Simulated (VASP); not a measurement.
Here is a VASP 6.6.1 calculation.

Contents of INCAR:

```
ALGO     = Normal         # electronic algorithm
EDIFF    = 1E-7           # SCF threshold, eV
ENCUT    = 520            # plane-wave cutoff, eV
GGA      = PS             # functional
ISIF     = 2              # what is computed and relaxed
ISMEAR   = 0              # smearing method
LASPH    = True           # aspherical terms in the spheres
LCHARG   = True           # write CHGCAR
LELF     = True           # ELF
LREAL    = False          # projectors in reciprocal space
LVHAR    = True         
LWAVE    = False          # write WAVECAR
NBANDS   = 23             # bands
NELM     = 100            # most SCF steps
PREC     = Accurate       # precision mode
SIGMA    = 0.01           # smearing width, eV
```

The input KPOINTS:

```
k-points
0
Gamma
  8 8 8
```

Contents of POSCAR:

```
SrB6
1.0
    4.1730271260      0.0000000000      0.0000000000
    0.0000000000      4.1730271260      0.0000000000
    0.0000000000      0.0000000000      4.1730271260
Sr B
1 6
Direct
    0.0000000000      0.0000000000      0.0000000000
    0.5000000000      0.5000000000      0.2028618198
    0.5000000000      0.5000000000      0.7971381802
    0.2028618198      0.5000000000      0.5000000000
    0.7971381802      0.5000000000      0.5000000000
    0.5000000000      0.2028618198      0.5000000000
    0.5000000000      0.7971381802      0.5000000000
```

Potentials or basis: VASP PAW PBE potentials, release 64 (Sr_sv, B).

Command:

```sh
$ cat potpaw_PBE.64/Sr_sv/POTCAR potpaw_PBE.64/B/POTCAR > POTCAR
$ mpirun -np 1 vasp_std > vasp.out
```

**Question.** What does it give for the largest force?

**Answer.** 0.030 eV/Å.

**Question.** What does it give for the band gap on the k mesh?

**Answer.** 0.06 eV (least direct gap 0.10 eV).

**Question.** Predict the pressure.

**Answer.** 0.4 GPa.

Forces in eV/Å, atoms in the order of the input:
```
Sr   0.000  0.000  0.000
B    0.000  0.000 -0.030
B    0.000  0.000  0.030
B   -0.030  0.000  0.000
B    0.030  0.000  0.000
B    0.000 -0.030  0.000
B    0.000  0.030  0.000
```

Caveat: the PAW data sets were made with another functional, which shifts forces and pressure a little. A k mesh can miss the band edges.

The PBEsol single point behind this (7 atoms in its input) needed 41 s of wall time on one MPI rank of Intel Xeon Platinum 8488C (Sapphire Rapids). The host was shared with other jobs.
